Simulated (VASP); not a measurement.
# LuBrO: X-ray absorption with a core hole, part 3 of 3

What does the core hole do to the absorption edge in LuBrO? The cell has space group P4/nmm. The start is a cell from a database of measured crystal structures.

VASP 6.6.1, plane waves and PAW; the level of theory is named at each step.

Still holding for the runs below: The data set Lu_3 holds the 4f electrons frozen in the core, so no f bands or f moments appear.

So far. Step 3 (K edge, Wyckoff site O b, full hole): The smoothed xx curve reaches a tenth of its top at about 520 eV.

### Step 4. K edge, Wyckoff site O b, no hole

This step: supercell core-hole method, LDA, no hole, 4f electrons in the core; plane waves and PAW (O, Lu_3, Br, O) (VASP 6.6.1).

With CLZ = 0 the final states feel no hole, which shows what the hole does. NBANDS covers the range above the edge.

Input file INCAR:

```
SYSTEM = LuBrO
PREC = Accurate
ENCUT = 400
EDIFF = 1E-06
NELM = 100
ISMEAR = 0
SIGMA = 0.05
LREAL = Auto
ALGO = Normal
GGA = CA
NBANDS = 360
LWAVE = .FALSE.
LCHARG = .FALSE.
ICORELEVEL = 2
CLNT = 1
CLN = 1
CLL = 0
CLZ = 0
CH_LSPEC = .TRUE.
CH_NEDOS = 1500
CH_SIGMA = 0.5
```

Input file POSCAR:

```
LuBrO
1.0
    7.5292000000      0.0000000000      0.0000000000
    0.0000000000      7.5292000000      0.0000000000
    0.0000000000      0.0000000000      8.3540000000
O Lu Br O
1 8 8 7
Direct
    0.0000000000      0.0000000000      0.5000000000
    0.0000000000      0.2500000000      0.3672400000
    0.0000000000      0.7500000000      0.3672400000
    0.5000000000      0.2500000000      0.3672400000
    0.5000000000      0.7500000000      0.3672400000
    0.2500000000      0.0000000000      0.6327600000
    0.2500000000      0.5000000000      0.6327600000
    0.7500000000      0.0000000000      0.6327600000
    0.7500000000      0.5000000000      0.6327600000
    0.2500000000      0.0000000000      0.1718000000
    0.2500000000      0.5000000000      0.1718000000
    0.7500000000      0.0000000000      0.1718000000
    0.7500000000      0.5000000000      0.1718000000
    0.0000000000      0.2500000000      0.8282000000
    0.0000000000      0.7500000000      0.8282000000
    0.5000000000      0.2500000000      0.8282000000
    0.5000000000      0.7500000000      0.8282000000
    0.0000000000      0.5000000000      0.5000000000
    0.5000000000      0.0000000000      0.5000000000
    0.5000000000      0.5000000000      0.5000000000
    0.2500000000      0.2500000000      0.5000000000
    0.2500000000      0.7500000000      0.5000000000
    0.7500000000      0.2500000000      0.5000000000
    0.7500000000      0.7500000000      0.5000000000
```

Input file KPOINTS:

```
Automatic mesh
0
Gamma
2 2 2
0 0 0
```

PAW data sets: O, Lu_3, Br and O (PBE family, release 64).

The run is started by

```bash
$ mpirun -np 8 vasp_std
```

What it wrote:

```text
[... set-up lines as in an earlier step ...]
 entering main loop
       N       E                     dE             d eps       ncg     rms          rms(c)
DAV:   1     0.185730590763E+04    0.18573E+04   -0.23910E+04  6864   0.444E+02
DAV:   2     0.134889712597E+03   -0.17224E+04   -0.13791E+04  5488   0.190E+02
DAV:   3    -0.158341750283E+03   -0.29323E+03   -0.26082E+03  5512   0.746E+01
DAV:   4    -0.195887847666E+03   -0.37546E+02   -0.34649E+02  8472   0.356E+01
DAV:   5    -0.198214339071E+03   -0.23265E+01   -0.22657E+01  8552   0.120E+01    0.755E+01
DAV:   6    -0.178236117902E+03    0.19978E+02   -0.12092E+01  8576   0.153E+01    0.520E+01
DAV:   7    -0.177370662745E+03    0.86546E+00   -0.31051E+00  8200   0.348E+00    0.231E+01
DAV:   8    -0.177026272462E+03    0.34439E+00   -0.43627E-01  7392   0.257E+00    0.288E+00
DAV:   9    -0.177023004725E+03    0.32677E-02   -0.71847E-02  7656   0.115E+00    0.811E-01
DAV:  10    -0.177021049174E+03    0.19556E-02   -0.40924E-03  8360   0.225E-01    0.249E-01
DAV:  11    -0.177020733744E+03    0.31543E-03   -0.61408E-04  8096   0.951E-02    0.859E-02
DAV:  12    -0.177020678261E+03    0.55483E-04   -0.84718E-05  8216   0.283E-02    0.314E-02
DAV:  13    -0.177020675226E+03    0.30352E-05   -0.16161E-05  6840   0.195E-02    0.118E-02
DAV:  14    -0.177020675258E+03   -0.32287E-07   -0.15413E-06  5616   0.518E-03
   1 F= -.17702068E+03 E0= -.17702068E+03  d E =-.213182E-17
 Starting Core_Hole_Spec
 Ending Core_Hole_Spec
```

Run time: 4 min. Hardware: 8 MPI ranks of Intel Xeon Platinum 8259CL at 2.50GHz (Skylake/Cascade Lake), shared host; peak memory 1.6 GiB; 32 min of CPU time.

Parts of OUTCAR (step 4):

```text
The static configuration has the point symmetry D_2d.

 Found      6 irreducible k-points:

   NELECT =     176.0000    total number of electrons

 the core state eigenenergies are
   1-  1s   -503.0215
   2-  1s -63212.2210  2s -10752.0616  2p  -9455.9517  3s  -2430.3073  3p  -2041.5582
       3d  -1575.5828  4s   -477.1252  4p   -349.6104  4d   -183.4595  4f     -1.2809
       5s    -52.5966
   3-  1s -63212.2210  2s -10752.0616  2p  -9455.9517  3s  -2430.3073  3p  -2041.5582
       3d  -1575.5828  4s   -477.1252  4p   -349.6104  4d   -183.4595  4f     -1.2809
       5s    -52.5966
   4-  1s -63212.2210  2s -10752.0616  2p  -9455.9517  3s  -2430.3073  3p  -2041.5582
       3d  -1575.5828  4s   -477.1252  4p   -349.6104  4d   -183.4595  4f     -1.2809
       5s    -52.5966
   5-  1s -63212.2210  2s -10752.0616  2p  -9455.9517  3s  -2430.3073  3p  -2041.5582
       3d  -1575.5828  4s   -477.1252  4p   -349.6104  4d   -183.4595  4f     -1.2809
       5s    -52.5966
   6-  1s -63212.2210  2s -10752.0616  2p  -9455.9517  3s  -2430.3073  3p  -2041.5582
       3d  -1575.5828  4s   -477.1252  4p   -349.6104  4d   -183.4595  4f     -1.2809
       5s    -52.5966
   7-  1s -63212.2210  2s -10752.0616  2p  -9455.9517  3s  -2430.3073  3p  -2041.5582
       3d  -1575.5828  4s   -477.1252  4p   -349.6104  4d   -183.4595  4f     -1.2809
       5s    -52.5966
   8-  1s -63212.2210  2s -10752.0616  2p  -9455.9517  3s  -2430.3073  3p  -2041.5582
       3d  -1575.5828  4s   -477.1252  4p   -349.6104  4d   -183.4595  4f     -1.2809
       5s    -52.5966
   9-  1s -63212.2210  2s -10752.0616  2p  -9455.9517  3s  -2430.3073  3p  -2041.5582
       3d  -1575.5828  4s   -477.1252  4p   -349.6104  4d   -183.4595  4f     -1.2809
       5s    -52.5966
  10-  1s -13307.2634  2s  -1723.8459  2p  -1519.2304  3s   -229.1872  3p   -164.6072
       3d    -57.8728
  11-  1s -13307.2634  2s  -1723.8459  2p  -1519.2304  3s   -229.1872  3p   -164.6072
       3d    -57.8728
  12-  1s -13307.2634  2s  -1723.8459  2p  -1519.2304  3s   -229.1872  3p   -164.6072
       3d    -57.8728
  13-  1s -13307.2634  2s  -1723.8459  2p  -1519.2304  3s   -229.1872  3p   -164.6072
       3d    -57.8728
  14-  1s -13307.2634  2s  -1723.8459  2p  -1519.2304  3s   -229.1872  3p   -164.6072
       3d    -57.8728
  15-  1s -13307.2634  2s  -1723.8459  2p  -1519.2304  3s   -229.1872  3p   -164.6072
       3d    -57.8728
  16-  1s -13307.2634  2s  -1723.8459  2p  -1519.2304  3s   -229.1872  3p   -164.6072
       3d    -57.8728
[...]
23-  1s   -503.0215
  24-  1s   -503.0215

 E-fermi :   1.2928

 k-point     1 :       0.0000    0.0000    0.0000
  band No.  band energies     occupation
    ...
     84       0.5347      2.00000
     85       0.5347      2.00000
     86       0.8873      2.00000
     87       0.8873      2.00000
     88       0.9968      2.00000
     89       4.9335      0.00000
     90       4.9732      0.00000
     91       5.6246      0.00000
     92       5.6246      0.00000
     93       6.2617      0.00000
    ...

 k-point     2 :       0.5000    0.0000    0.0000
  band No.  band energies     occupation
    ...
     84       0.2384      2.00000
     85       0.6679      2.00000
     86       0.6679      2.00000
     87       0.7810      2.00000
     88       0.7810      2.00000
     89       5.7629      0.00000
     90       5.7629      0.00000
     91       5.7629      0.00000
     92       5.7629      0.00000
     93       6.0362      0.00000
    ...

  Total      -28.0190541    -28.0190541    -21.9886750      0.0000000      0.0000000      0.0000000
  in kB      -94.7920497    -94.7920497    -74.3905047      0.0000000      0.0000000      0.0000000
  external PRESSURE =     -87.9915347 kB  Pullay stress =       0.0000000 kB

 POSITION                                       TOTAL-FORCE (eV/Angst)
 -----------------------------------------------------------------------------------
      0.00000      0.00000      4.17700        -0.000000      0.000000      0.000000
      0.00000      1.88230      3.06792        -0.000000      0.000001      1.012388
      0.00000      5.64690      3.06792        -0.000000     -0.000001      1.012388
      3.76460      1.88230      3.06792        -0.000000      0.000003      1.012387
      3.76460      5.64690      3.06792        -0.000000     -0.000003      1.012387
      1.88230      0.00000      5.28608         0.000001      0.000000     -1.012388
      1.88230      3.76460      5.28608         0.000003     -0.000000     -1.012387
      5.64690      0.00000      5.28608        -0.000001      0.000000     -1.012388
      5.64690      3.76460      5.28608        -0.000003     -0.000000     -1.012387
      1.88230      0.00000      1.43522         0.000002     -0.000000      0.222908
      1.88230      3.76460      1.43522        -0.000000     -0.000000      0.222909
      5.64690      0.00000      1.43522        -0.000002     -0.000000      0.222908
      5.64690      3.76460      1.43522         0.000000      0.000000      0.222909
      0.00000      1.88230      6.91878        -0.000000      0.000002     -0.222908
      0.00000      5.64690      6.91878        -0.000000     -0.000002     -0.222908
      3.76460      1.88230      6.91878        -0.000000     -0.000000     -0.222909
      3.76460      5.64690      6.91878        -0.000000      0.000000     -0.222909
      0.00000      3.76460      4.17700        -0.000000      0.000000      0.000004
      3.76460      0.00000      4.17700        -0.000000      0.000000     -0.000004
      3.76460      3.76460      4.17700        -0.000000     -0.000000      0.000000
      1.88230      1.88230      4.17700        -0.000001     -0.000001      0.000000
      1.88230      5.64690      4.17700        -0.000001      0.000001      0.000000
      5.64690      1.88230      4.17700         0.000001     -0.000001      0.000000
      5.64690      5.64690      4.17700         0.000001      0.000001      0.000000
 -----------------------------------------------------------------------------------
    total drift:                                0.000000     -0.000000      0.000000

  FREE ENERGIE OF THE ION-ELECTRON SYSTEM (eV)
  ---------------------------------------------------
  free  energy   TOTEN  =      -177.0206752584 eV

  energy  without entropy=     -177.0206752584  energy(sigma->0) =     -177.02067526

[... 8 parts as in an earlier step ...]

[... 4 further parts left out ...]
```

Numbers from this step:

* free energy (TOTEN): -177.0207 eV
* Fermi energy: 1.293 eV
* pressure: -8.799 GPa

The imaginary dielectric function times 10^5 has structure finer than the step of the table below, so its rows give means over 2 eV, whole bins alone (the curve runs from 516 to 561 eV). Peaks (eV: height): xx 523.5: 12.6, 531.3: 9.19, 537.7: 5.69, 542.4: 3.82, 546.9: 3.44; zz 524.4: 18.4, 531.2: 6.41, 538.3: 5.44, 547.4: 5.41.

Smoothed further by a Gaussian, to a width of roughly 1 to 1.2 eV in all; heights scale with one over the cell volume; the energy axis is the program's own, and the fall at its high end is where NBANDS ends. Table of imaginary dielectric function times 10^5 by photon energy; means over each step:

```csv
photon energy (eV),xx,zz
518,0.00209,0.00612
520,1.44,1.58
522,6.05,7.08
524,9.78,15.6
526,5.22,5.95
528,5.22,3.75
530,7.65,4.96
532,7.57,4.79
534,4.49,3.19
536,4.33,4.37
538,4.99,4.66
540,2.57,3.04
542,3.46,3.47
544,2.01,3.42
546,2.72,3.70
548,2.78,4.74
550,2.24,3.08
552,0.771,0.714
554,0.00457,0.00178
556,0,0
```

The smoothed xx curve reaches a tenth of its top at about 520 eV.

### Step 5. Summary

This step: supercell core-hole method, LDA; plane waves and PAW (VASP 6.6.1).

No new run; the numbers come from the runs before.

Core-hole runs:

```csv
site,hole,cost (core minutes)
O b,full hole,31.35
O b,no hole,31.88
```

### Step 6. Results

| Property | Result |
| --- | --- |
| K edge of O b, full hole | xx reaches a tenth of its top at 519.72 eV on the program's axis; share within the next 5 eV of the next 20 eV: 36 % |
| K edge of O b, no hole | xx reaches a tenth of its top at 520.01 eV on the program's axis; share within the next 5 eV of the next 20 eV: 30 % |

In words: The O K edge, for light polarised along x, reaches a tenth of its top at 519.72 eV on the program's axis. That mark passes over any weaker pre-edge, and only dipole transitions enter. In the charged run (full hole) weight just under or at the onset may be a state bound to the hole or the highest filled band counted as a final state; this wasn't checked, so onset and share of that run are in doubt. Share of the first 20 eV of absorption that lies within 5 eV of the onset: 30 % with no hole and 36 % with full hole. The hole draws weight to the edge. One site of the element was run (Wyckoff letter b). With 24 atoms and a 2×2×2 mesh the peak shapes still carry the imprint of the mesh, and the holes are close enough to feel one another. The fall at the high end is where NBANDS ends. The other core electrons stay frozen, so neither the program's energy axis nor the change of TOTEN is an excitation energy; spectra are aligned at the onset when set beside measurement. The given cell is kept, although it stands at -8.8 GPa at LDA and ENCUT = 400 eV, which holds the mismatch of the given cell with this functional and any basis-set error. The atoms weren't relaxed and carry forces of up to 1.0 eV/Å at LDA in the cell without a hole, so the numbers belong to the given coordinates, and a relaxation would change them. Not tabulated here, as repeats of values shown or as unfit to read for their mesh, reference level or band range: gaps (K edge, supercell without a hole); pressures of a box with vacuum or a charge (K edge); core levels (K edge).

[Lines on the potential files, build, host, timing and source positions are cut from VASP's logs without a mark.]

[Logs are printed without paths, hosts, clocks, repeated set-up lines and the standing remarks that a program may print on its own settings, such as how far it seeks lower states.]

[Hosts, paths, dates, database ids (printed as entryN), source tags and the programs' standing remarks are cut or masked in the printed files.]
